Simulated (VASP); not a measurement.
Be15B8 (a cell with a defect), 23 atoms in the cell. The cell holds a defect, 23 atoms: a = 6.636 Å, b = 6.636 Å, c = 6.636 Å, α = 60.00°, β = 60.00°, γ = 60.00°. 

```yaml
Program: VASP 6.6.1
Task: single point
Functional: PBE
Potentials_or_basis: VASP PAW PBE potentials, release 64 (Be, B)
Cutoff: 520 eV
k_mesh: 3 × 3 × 3
Occupations: methfessel-paxton, width 0.15 eV
Spin: no spin polarisation
Dipole_correction: no
Further_INCAR_settings: LREAL = Auto; ALGO = Normal; EDIFF = 1e-07; NBANDS = 44
```

Potentials or basis: VASP PAW PBE potentials, release 64 (Be, B).

Run with:

```console
$ cat potpaw_PBE.64/Be/POTCAR potpaw_PBE.64/B/POTCAR > POTCAR
$ mpirun -np 1 vasp_std > vasp.out
```

Hardware: 1 thread of Intel(R) Xeon(R) Platinum 8559C (Emerald Rapids) (shared host).

**Question.** How long does it take, and how much memory?

**Answer.** Wall time 4.7 min on 1 thread of Intel(R) Xeon(R) Platinum 8559C (Emerald Rapids), with other jobs on the host, peak memory 0.34 GiB. Counts: scf iterations 17, k points 10.
